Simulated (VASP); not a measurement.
SnF3, 8 atoms in the cell. The structure is cubic, space group Fm-3m (No. 225). Conventional cell: a = 8.803 Å, b = 8.803 Å, c = 8.803 Å, α = 90.00°, β = 90.00°, γ = 90.00°. Sn (site symmetry m-3m) has 6 F at 2.01 Å as nearest neighbours. Sn (site symmetry m-3m) has 6 F at 2.39 Å as nearest neighbours. Around F (site symmetry 4mm) lie 1 Sn at 2.01 Å. The cell comes from a database or a generator and needn't be the stable form of this composition.

* Program: VASP 6.6.1
* Task: single point
* Functional: PBE
* Potentials or basis: VASP PAW PBE potentials, release 64 (Sn_d, F)
* Cutoff: 520 eV
* k mesh: 6 × 6 × 6
* Occupations: gaussian, width 0.02 eV
* Spin: no spin polarisation
* Dipole correction: no
* Further INCAR settings: ALGO = Fast; EDIFF = 1e-06; NBANDS = 45

Potentials or basis: VASP PAW PBE potentials, release 64 (Sn_d, F).

Launch:

```bash
$ cat potpaw_PBE.64/Sn_d/POTCAR potpaw_PBE.64/F/POTCAR > POTCAR
$ mpirun -np 1 vasp_std > vasp.out
```

Hardware: 1 thread of Intel(R) Xeon(R) Platinum 8488C (Sapphire Rapids) (shared host).

How long does it take, and how much memory?

Run time: 2.2 min on 1 thread of Intel(R) Xeon(R) Platinum 8488C (Sapphire Rapids), on a shared host, peak memory 0.37 GiB. Counts: scf iterations 16, k points 16.
